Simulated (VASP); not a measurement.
## RbPO3 (Pnma): formation energy of a point defect

Wanted: what a point defect costs in RbPO3 (Pnma) and how the lattice relaxes round it. The start is a computed cell from the Materials Project.

Method: r2SCAN; plane waves and PAW (Rb_pv, P, O), in the first sound run; inputs show where later runs differ, in VASP 6.6.1.

This is a report of a sequence of runs, with most program output left out.

## 1. The host crystal

The structure is orthorhombic, space group Pnma (No. 62). Conventional cell: a = 4.518 Å, b = 6.098 Å, c = 12.758 Å, α = 90.00°, β = 90.00°, γ = 90.00°. Rb has 8 O at 2.86 to 3.43 Å and 1 P at 3.48 Å nearest. Nearest to P lie 4 O at 1.48 to 1.61 Å. Nearest to O lie 3 P at 1.61 to 3.01 Å and 2 Rb at 3.43 Å. Nearest to O lie 1 P at 1.48 Å and 3 Rb at 2.86 to 3.04 Å. Farther neighbours and most contacts between anions are not listed.

## 2. The host at zero pressure

First cell and atoms are relaxed at a raised cutoff, so that later runs start from this functional's own cell.

Input file INCAR:

```
SYSTEM = RbPO3
PREC = Accurate
ENCUT = 520
EDIFF = 1E-06
NELM = 120
ISMEAR = 0
SIGMA = 0.05
LREAL = Auto
ALGO = Normal
METAGGA = R2SCAN
LASPH = .TRUE.
NBANDS = 80
LORBIT = 11
LWAVE = .FALSE.
LCHARG = .FALSE.
KPAR = 2
NCORE = 2
IBRION = 2
NSW = 40
ISIF = 3
EDIFFG = -0.02
POTIM = 0.4
```

Input file POSCAR:

```
RbPO3
1.0
    4.5177697000      0.0000000000      0.0000000000
    0.0000000000      6.0976095000      0.0000000000
    0.0000000000      0.0000000000     12.7584723000
Rb P O
4 4 12
Direct
    0.2280239400      0.7500000000      0.5954213000
    0.7280239400      0.7500000000      0.9045787000
    0.7719760600      0.2500000000      0.4045787000
    0.2719760600      0.2500000000      0.0954213000
    0.6775186200      0.2500000000      0.6750562600
    0.1775186200      0.2500000000      0.8249437400
    0.3224813800      0.7500000000      0.3249437400
    0.8224813800      0.7500000000      0.1750562600
    0.3355081200      0.2500000000      0.7118588100
    0.8355081200      0.2500000000      0.7881411900
    0.6644918800      0.7500000000      0.2881411900
    0.1644918800      0.7500000000      0.2118588100
    0.2653352800      0.5397757100      0.3799823400
    0.7653352800      0.9602242900      0.1200176600
    0.7346647200      0.0397757100      0.6200176600
    0.2346647200      0.4602242900      0.8799823400
    0.7653352800      0.5397757100      0.1200176600
    0.2653352800      0.9602242900      0.3799823400
    0.2346647200      0.0397757100      0.8799823400
    0.7346647200      0.4602242900      0.6200176600
```

Input file KPOINTS:

```
Automatic mesh
0
Gamma
4 3 2
0 0 0
```

Potentials, in the order of the species: Rb_pv, P and O (PBE family, release 64).

Launch:

```
$ mpirun -np 4 vasp_std
```

It took 15 min on 4 MPI ranks of Intel Xeon 6975P-C (Granite Rapids), shared host; peak memory 1.6 GiB.

The gap is read on the k-mesh alone, so it is an upper bound where the band edges lie off the mesh. The PAW data sets were made with PBE, which is usual practice but a small mismatch for other functionals. The run keeps the 8 symmetry operations of its start, so it cannot find a distortion of lower symmetry.

Step by step:

```csv
step,energy less that of the first step (eV),largest force (eV/Å),pressure (GPa),volume (Å³)
1,0.0000,0.0405,0.56,351.47
2,-0.0055,0.1142,-0.04,353.99
3,-0.0055,0.1170,-0.07,354.09
4,-0.0094,0.1437,0.12,355.33
5,-0.0096,0.1533,0.15,355.52
6,-0.0115,0.0341,0.05,356.32
7,-0.0116,0.0606,0.03,356.48
8,-0.0116,0.0708,0.03,356.53
9,-0.0122,0.0559,0.02,356.77
10,-0.0133,0.0150,-0.02,357.50
```

```csv
"conventional cell, symmetrised",before,after,change
a (Å),4.518,4.542,+0.5 %
b (Å),6.098,6.149,+0.8 %
c (Å),12.758,12.802,+0.3 %
volume (Å³/atom),17.57,17.88,+1.7 %
```

The atoms that moved most (Å, as changes of fractional coordinates times the final cell):

```csv
atom,dx,dy,dz,length
O15,-0.005,0.010,0.007,0.013
O20,-0.005,-0.010,0.007,0.013
O14,0.005,-0.010,0.007,0.013
O17,0.005,0.010,0.007,0.013
O19,-0.005,0.010,-0.007,0.013
O18,0.005,-0.010,-0.007,0.013
O13,0.005,0.010,-0.007,0.013
O16,-0.005,-0.010,-0.007,0.013
```

The relaxed structure:

```cif
data_structure
_symmetry_space_group_name_H-M 'P 1'
_symmetry_Int_Tables_number 1
_cell_length_a 4.5416
_cell_length_b 6.1489
_cell_length_c 12.8017
_cell_angle_alpha 90.000
_cell_angle_beta 90.000
_cell_angle_gamma 90.000
_cell_volume 357.50
loop_
_atom_site_label
_atom_site_type_symbol
_atom_site_fract_x
_atom_site_fract_y
_atom_site_fract_z
_atom_site_occupancy
Rb1 Rb 0.22794 0.75000 0.59579 1
Rb2 Rb 0.72794 0.75000 0.90421 1
Rb3 Rb 0.77206 0.25000 0.40421 1
Rb4 Rb 0.27206 0.25000 0.09579 1
P5 P 0.67702 0.25000 0.67543 1
P6 P 0.17702 0.25000 0.82457 1
P7 P 0.32298 0.75000 0.32457 1
P8 P 0.82298 0.75000 0.17543 1
O9 O 0.33645 0.25000 0.71217 1
O10 O 0.83645 0.25000 0.78783 1
O11 O 0.66355 0.75000 0.28783 1
O12 O 0.16355 0.75000 0.21217 1
O13 O 0.26643 0.54142 0.37945 1
O14 O 0.76643 0.95858 0.12055 1
O15 O 0.73357 0.04142 0.62055 1
O16 O 0.23357 0.45858 0.87945 1
O17 O 0.76643 0.54142 0.12055 1
O18 O 0.26643 0.95858 0.37945 1
O19 O 0.23357 0.04142 0.87945 1
O20 O 0.73357 0.45858 0.62055 1
```

A gap read on the k-mesh alone can miss the band edges.

Numbers from this step:

```
electronic cycles                               : 93
electrons                                       : 120
free energy (TOTEN)                             : -212.1696 eV
Fermi energy                                    : -1.729 eV
labelled metallic, from the levels on this mesh : no
gap on the k-mesh                               : 5.573 eV
least direct gap on the k-mesh                  : 5.575 eV
```

The run ended after 10 ionic steps, 0.013 eV below its first step, once forces and stress met EDIFFG = -0.02.

## 3. Screening in the host

This step: PBE; plane waves and PAW (Rb_pv, P, O) (VASP 6.6.1).

Charged cells interact with their images through the host's screening, so the correction needs its dielectric constant.

Input file INCAR:

```
SYSTEM = RbPO3
PREC = Accurate
ENCUT = 400
EDIFF = 1E-08
NELM = 120
ISMEAR = 0
SIGMA = 0.05
LREAL = .FALSE.
ALGO = Normal
GGA = PE
NBANDS = 80
LWAVE = .FALSE.
LCHARG = .FALSE.
KPAR = 4
LEPSILON = .TRUE.
```

Input file POSCAR:

```
RbPO3
1.0
    4.5415774581      0.0000000000      0.0000000000
    0.0000000000      6.1489439447      0.0000000000
    0.0000000000      0.0000000000     12.8017428293
Rb P O
4 4 12
Direct
    0.2279359898      0.7500000000      0.5957899289
    0.7279359898      0.7500000000      0.9042100711
    0.7720640102      0.2500000000      0.4042100711
    0.2720640102      0.2500000000      0.0957899289
    0.6770231372      0.2500000000      0.6754283966
    0.1770231372      0.2500000000      0.8245716034
    0.3229768628      0.7500000000      0.3245716034
    0.8229768628      0.7500000000      0.1754283966
    0.3364506618      0.2500000000      0.7121706576
    0.8364506618      0.2500000000      0.7878293424
    0.6635493382      0.7500000000      0.2878293424
    0.1635493382      0.7500000000      0.2121706576
    0.2664322744      0.5414189552      0.3794466936
    0.7664322744      0.9585810448      0.1205533064
    0.7335677256      0.0414189552      0.6205533064
    0.2335677256      0.4585810448      0.8794466936
    0.7664322744      0.5414189552      0.1205533064
    0.2664322744      0.9585810448      0.3794466936
    0.2335677256      0.0414189552      0.8794466936
    0.7335677256      0.4585810448      0.6205533064
```

Input file KPOINTS:

```
Automatic mesh
0
Gamma
5 4 2
0 0 0
```

Launch:

```
$ mpirun -np 4 vasp_std
```

Run time: 11 min. Hardware: 4 MPI ranks; peak memory 4.1 GiB; 42 min of CPU time.

Energies printed during the response cycles are not total energies of the cell.

Numbers from this step:

| Property | Result |
| --- | --- |
| Fermi energy | -1.282 eV |
| gap on the k-mesh | 4.961 eV |
| least direct gap on the k-mesh | 4.963 eV |

Electronic dielectric tensor with local fields:

```
2.31 0.00 0.00
0.00 2.27 0.00
0.00 0.00 2.24
```

Born effective charge (e), principal values of the symmetric part by kind of site:

```csv
atom,atoms with these values,low,middle,high,mean
Rb1,4,1.16,1.24,1.31,1.24
P5,4,2.82,3.16,3.63,3.20
O9,4,-3.26,-1.06,-0.82,-1.71
O13,8,-1.85,-1.15,-1.09,-1.37
```

In full for O13:

```
-1.16 -0.06 -0.02
-0.09 -1.66  0.27
 0.13  0.36 -1.27
```

Force by atom:

```csv
atom,x (eV/Å),y (eV/Å),z (eV/Å),size
Rb1,-0.014,0.000,-0.007,0.015
Rb2,-0.014,0.000,0.007,0.015
Rb3,0.014,0.000,0.007,0.015
Rb4,0.014,0.000,-0.007,0.015
P5,-0.033,0.000,0.155,0.158
P6,-0.033,0.000,-0.155,0.158
P7,0.033,0.000,-0.155,0.158
P8,0.033,0.000,0.155,0.158
O9,-0.211,0.000,-0.302,0.368
O10,-0.211,0.000,0.302,0.368
O11,0.211,0.000,0.302,0.368
O12,0.211,0.000,-0.302,0.368
O13,-0.123,-0.715,0.407,0.832
O14,-0.123,0.715,-0.407,0.832
O15,0.123,-0.715,-0.407,0.832
O16,0.123,0.715,0.407,0.832
O17,-0.123,-0.715,-0.407,0.832
O18,-0.123,0.715,0.407,0.832
O19,0.123,-0.715,0.407,0.832
O20,0.123,0.715,-0.407,0.832
```

The electrons screen with a mean of 2.27; the ions' part was not run for this cell, so the correction is too large where they screen.

## 4. The perfect supercell

This step: r2SCAN; plane waves and PAW (Rb_pv, P, O) (VASP 6.6.1).

System of this step: RbPO3 (Pnma). It takes space group Pnma (No. 62, orthorhombic). The conventional cell has a = 4.542 Å, b = 6.149 Å, c = 12.802 Å, α = 90.00°, β = 90.00°, γ = 90.00°. Nearest to Rb lie 8 O at 2.89 to 3.45 Å and 1 P at 3.50 Å. P has 4 O at 1.48 to 1.62 Å nearest. Nearest to O lie 3 P at 1.61 to 3.03 Å and 2 Rb at 3.45 Å. Nearest to O lie 1 P at 1.48 Å and 3 Rb at 2.89 to 3.06 Å. Farther neighbours and most contacts between anions are not listed.

The same cell, mesh and cutoff without the defect give the energy to subtract and, in a gapped host, the band edges to count from, so that most errors cancel.

Input file INCAR:

```
SYSTEM = RbPO3
PREC = Normal
ENCUT = 400
EDIFF = 1E-05
NELM = 120
ISMEAR = 0
SIGMA = 0.05
LREAL = Auto
ALGO = Normal
METAGGA = R2SCAN
LASPH = .TRUE.
LORBIT = 11
LWAVE = .FALSE.
LCHARG = .FALSE.
NCORE = 4
```

Input file POSCAR:

```
RbPO3
1.0
    4.5415774581      6.1489439447      0.0000000000
   -4.5415774581      6.1489439447      0.0000000000
    0.0000000000      0.0000000000     12.8017428293
Rb P O
8 8 24
Direct
    0.4889679949      0.2610320051      0.5957899289
    0.9889679949      0.7610320051      0.5957899289
    0.7389679949      0.0110320051      0.9042100711
    0.2389679949      0.5110320051      0.9042100711
    0.5110320051      0.7389679949      0.4042100711
    0.0110320051      0.2389679949      0.4042100711
    0.2610320051      0.9889679949      0.0957899289
    0.7610320051      0.4889679949      0.0957899289
    0.4635115686      0.7864884314      0.6754283966
    0.9635115686      0.2864884314      0.6754283966
    0.2135115686      0.0364884314      0.8245716034
    0.7135115686      0.5364884314      0.8245716034
    0.5364884314      0.2135115686      0.3245716034
    0.0364884314      0.7135115686      0.3245716034
    0.7864884314      0.9635115686      0.1754283966
    0.2864884314      0.4635115686      0.1754283966
    0.2932253309      0.9567746691      0.7121706576
    0.7932253309      0.4567746691      0.7121706576
    0.5432253309      0.7067746691      0.7878293424
    0.0432253309      0.2067746691      0.7878293424
    0.7067746691      0.0432253309      0.2878293424
    0.2067746691      0.5432253309      0.2878293424
    0.4567746691      0.2932253309      0.2121706576
    0.9567746691      0.7932253309      0.2121706576
    0.4039256148      0.1374933404      0.3794466936
    0.9039256148      0.6374933404      0.3794466936
    0.8625066596      0.0960743852      0.1205533064
    0.3625066596      0.5960743852      0.1205533064
    0.3874933404      0.6539256148      0.6205533064
    0.8874933404      0.1539256148      0.6205533064
    0.3460743852      0.1125066596      0.8794466936
    0.8460743852      0.6125066596      0.8794466936
    0.6539256148      0.8874933404      0.1205533064
    0.1539256148      0.3874933404      0.1205533064
    0.6125066596      0.3460743852      0.3794466936
    0.1125066596      0.8460743852      0.3794466936
    0.1374933404      0.9039256148      0.8794466936
    0.6374933404      0.4039256148      0.8794466936
    0.5960743852      0.8625066596      0.6205533064
    0.0960743852      0.3625066596      0.6205533064
```

Input file KPOINTS:

```
Automatic mesh
0
Gamma
2 2 1
0 0 0
```

Launch:

```
$ mpirun -np 4 vasp_std
```

Run time: 62 s. Hardware: 4 MPI ranks; peak memory 0.76 GiB.

Numbers from this step:

| Property | Result |
| --- | --- |
| electronic cycles | 15 |
| electrons | 240 |
| free energy (TOTEN) | -424.8749 eV |
| Fermi energy | -1.668 eV |
| gap on the k-mesh | 5.584 eV |

No direct gap is given, since this cell folds other wave vectors onto the zone centre.

At this cutoff and mesh the cell shows a pressure of -3.0 GPa, where the relaxation had removed it. It comes from the smaller basis, the coarser mesh or a moment that this cell holds.

The perfect cell has a gap of 5.58 eV on this mesh, with its valence-band top at -1.983 eV, and charged states follow.

## 5. Reference P

This step: r2SCAN; plane waves and PAW (P) (VASP 6.6.1).

System of this step: P. The structure is orthorhombic, space group Cmce (No. 64). Conventional cell: a = 3.295 Å, b = 10.930 Å, c = 4.544 Å, α = 90.00°, β = 90.00°, γ = 90.00°. Nearest to P lie 3 P at 2.20 to 2.25 Å.

The reference for P is its crystal, relaxed at the cutoff of the large cell.

Input file INCAR:

```
SYSTEM = P
PREC = Normal
ENCUT = 400
EDIFF = 1E-05
NELM = 120
ISMEAR = 0
SIGMA = 0.1
LREAL = Auto
ALGO = Normal
METAGGA = R2SCAN
LASPH = .TRUE.
NBANDS = 16
LORBIT = 11
LWAVE = .FALSE.
LCHARG = .FALSE.
KPAR = 4
IBRION = 2
NSW = 25
ISIF = 3
EDIFFG = -0.02
POTIM = 0.4
```

Input file POSCAR:

```
P
1.0
    1.6477431241     -5.4650377251      0.0000000000
    1.6477431241      5.4650377251      0.0000000000
    0.0000000000      0.0000000000      4.5436355900
P
4
Direct
    0.4041431300      0.5958568700      0.9111848300
    0.5958568700      0.4041431300      0.0888151700
    0.0958568700      0.9041431300      0.4111848300
    0.9041431300      0.0958568700      0.5888151700
```

Input file KPOINTS:

```
Automatic mesh
0
Gamma
8 8 6
0 0 0
```

Potentials, in the order of the species: P (PBE family, release 64).

Launch:

```
$ mpirun -np 4 vasp_std
```

Run time: 26 s. Hardware: 4 MPI ranks; peak memory 0.68 GiB; 99 s of CPU time.

Little changed from the start: no atom moved by 0.005 Å and no cell edge by 0.1 %.

Numbers from this step:

| Quantity | Value |
| --- | --- |
| electronic cycles | 16 |
| electrons | 20 |
| free energy (TOTEN) | -35.92 eV |
| Fermi energy | 5.912 eV |
| gap on the k-mesh | 0.2550 eV |
| least direct gap on the k-mesh | 0.2550 eV |

The run ended after 2 ionic steps, 0.000 eV below its first step, once forces and stress met EDIFFG = -0.02.

Energy at zero smearing: -35.91783 eV.

## 6. The defect cell, charge -1

This step: r2SCAN, spin-polarised, with small moments to start from; plane waves and PAW (Rb_pv, Ti, P, O) (VASP 6.6.1).

System of this step: Rb8TiP7O24 (Ti_P). The cell holds 40 atoms: 8 Rb, 1 Ti, 7 P and 24 O. Its edges and angles: a = 7.644 Å, b = 7.644 Å, c = 12.802 Å, α = 90.0°, β = 90.0°, γ = 72.9°. It derives from RbPO3 (RbPO3 (Pnma)). Nearest the centre at fractional (0.464, 0.786, 0.675): Ti9 at 0.04 Å, O29 at 1.45 Å, O40 at 1.49 Å, O17 at 1.57 Å, O20 at 1.60 Å, P12 at 2.99 Å, P11 at 2.99 Å, O18 at 3.00 Å. The cell carries charge −1.

Atoms within 3.3 Å of the defect's centre start slightly displaced, with symmetry off, so that a distortion can develop. The atoms relax at the host's fixed cell.

This cell carries charge -1, set by NELECT and balanced by a uniform background.

Input file INCAR:

```
SYSTEM = Rb8TiP7O24
PREC = Normal
ENCUT = 400
EDIFF = 1E-05
NELM = 120
ISMEAR = 0
SIGMA = 0.05
LREAL = Auto
ALGO = Normal
METAGGA = R2SCAN
LASPH = .TRUE.
NELECT = 240
ISPIN = 2
MAGMOM = 0 0 0 0 0 0 0 0 0.6 0 0 0 0 0 0 0 0.6 0 0 0 0 0 0 0 0 0 0 0 0.6 0 0 0 0 0 0 0 0 0 0 0.6
LMAXMIX = 4
LORBIT = 11
LWAVE = True
LCHARG = .TRUE.
NCORE = 4
IBRION = 2
NSW = 50
ISIF = 2
EDIFFG = -0.03
POTIM = 0.4
MAXMIX = 40
ISYM = 0
```

Input file POSCAR:

```
Rb8TiP7O24
1.0
    4.5415774581      6.1489439447      0.0000000000
   -4.5415774581      6.1489439447      0.0000000000
    0.0000000000      0.0000000000     12.8017428293
Rb Ti P O
8 1 7 24
Direct
    0.4889679900      0.2610320100      0.5957899300
    0.9889679900      0.7610320100      0.5957899300
    0.2389679900      0.5110320100      0.9042100700
    0.7389679900      0.0110320100      0.9042100700
    0.0110320100      0.2389679900      0.4042100700
    0.5110320100      0.7389679900      0.4042100700
    0.2610320100      0.9889679900      0.0957899300
    0.7610320100      0.4889679900      0.0957899300
    0.4667249000      0.7837337700      0.6736860600
    0.9635115700      0.2864884300      0.6754284000
    0.2096667100      0.0393127400      0.8241984700
    0.7158215300      0.5352257700      0.8254043900
    0.0364884300      0.7135115700      0.3245716000
    0.5364884300      0.2135115700      0.3245716000
    0.2864884300      0.4635115700      0.1754284000
    0.7864884300      0.9635115700      0.1754284000
    0.3023839200      0.9540323200      0.7130081500
    0.7892236100      0.4607546600      0.7137090600
    0.0432253300      0.2067746700      0.7878293400
    0.5426356400      0.7015871800      0.7862786900
    0.2067746700      0.5432253300      0.2878293400
    0.7067746700      0.0432253300      0.2878293400
    0.4567746700      0.2932253300      0.2121706600
    0.9567746700      0.7932253300      0.2121706600
    0.4039256100      0.1374933400      0.3794466900
    0.9039256100      0.6374933400      0.3794466900
    0.3625066600      0.5960743900      0.1205533100
    0.8625066600      0.0960743900      0.1205533100
    0.3848112500      0.6596834100      0.6219152300
    0.8874933400      0.1539256100      0.6205533100
    0.3460743900      0.1125066600      0.8794466900
    0.8460743900      0.6125066600      0.8794466900
    0.1539256100      0.3874933400      0.1205533100
    0.6539256100      0.8874933400      0.1205533100
    0.1125066600      0.8460743900      0.3794466900
    0.6125066600      0.3460743900      0.3794466900
    0.1374933400      0.9039256100      0.8794466900
    0.6374933400      0.4039256100      0.8794466900
    0.0960743900      0.3625066600      0.6205533100
    0.6005307800      0.8621667400      0.6232830800
```

Input file KPOINTS:

```
Automatic mesh
0
Gamma
2 2 1
0 0 0
```

The projector-augmented-wave data sets are Rb_pv, Ti, P and O (PBE family, release 64).

Launch:

```
$ mpirun -np 4 vasp_std
```

Elapsed: 50 min, on 4 MPI ranks; peak memory 1.2 GiB.

The run was stopped at its time limit, so it gives no result of its own.

## 7. Relaxing the defect, charge -2

This cell carries charge -2, set by NELECT and balanced by a uniform background.

INCAR: that of step 6 with these lines changed.

```diff
@@ -11,3 +11,3 @@
 LASPH = .TRUE.
-NELECT = 240
+NELECT = 241
 ISPIN = 2
@@ -17,3 +17,3 @@
 LWAVE = True
-LCHARG = .TRUE.
+LCHARG = .FALSE.
 NCORE = 4
```

POSCAR is that of step 6.

KPOINTS is that of step 6.

Launch:

```
$ mpirun -np 4 vasp_std
```

Wall time 50 min (4 MPI ranks); peak memory 1.1 GiB.

The run was stopped at its time limit, so it gives no result of its own.

## 8. Summary of results

| Quantity | Value |
| --- | --- |
| result | none |

In words: The session ends without its result: «relax the defect» at charge -1 met its time limit; «relax the defect» at charge -2 met its time limit.

[Lines on the potential files, build, host, timing and source positions are cut from VASP's logs without a mark.]

[Logs are printed without paths, hosts, clocks, repeated set-up lines and the standing remarks that a program may print on its own settings, such as how far it seeks lower states.]

[Hosts, paths, dates, database ids (printed as entryN), source tags and the programs' standing remarks are cut or masked in the printed files.]

[In band tables of VASP the shares of atoms and orbitals are scaled to a sum of 1 inside the atoms' spheres.]

[Runs that stopped without an error message from VASP are left out.]
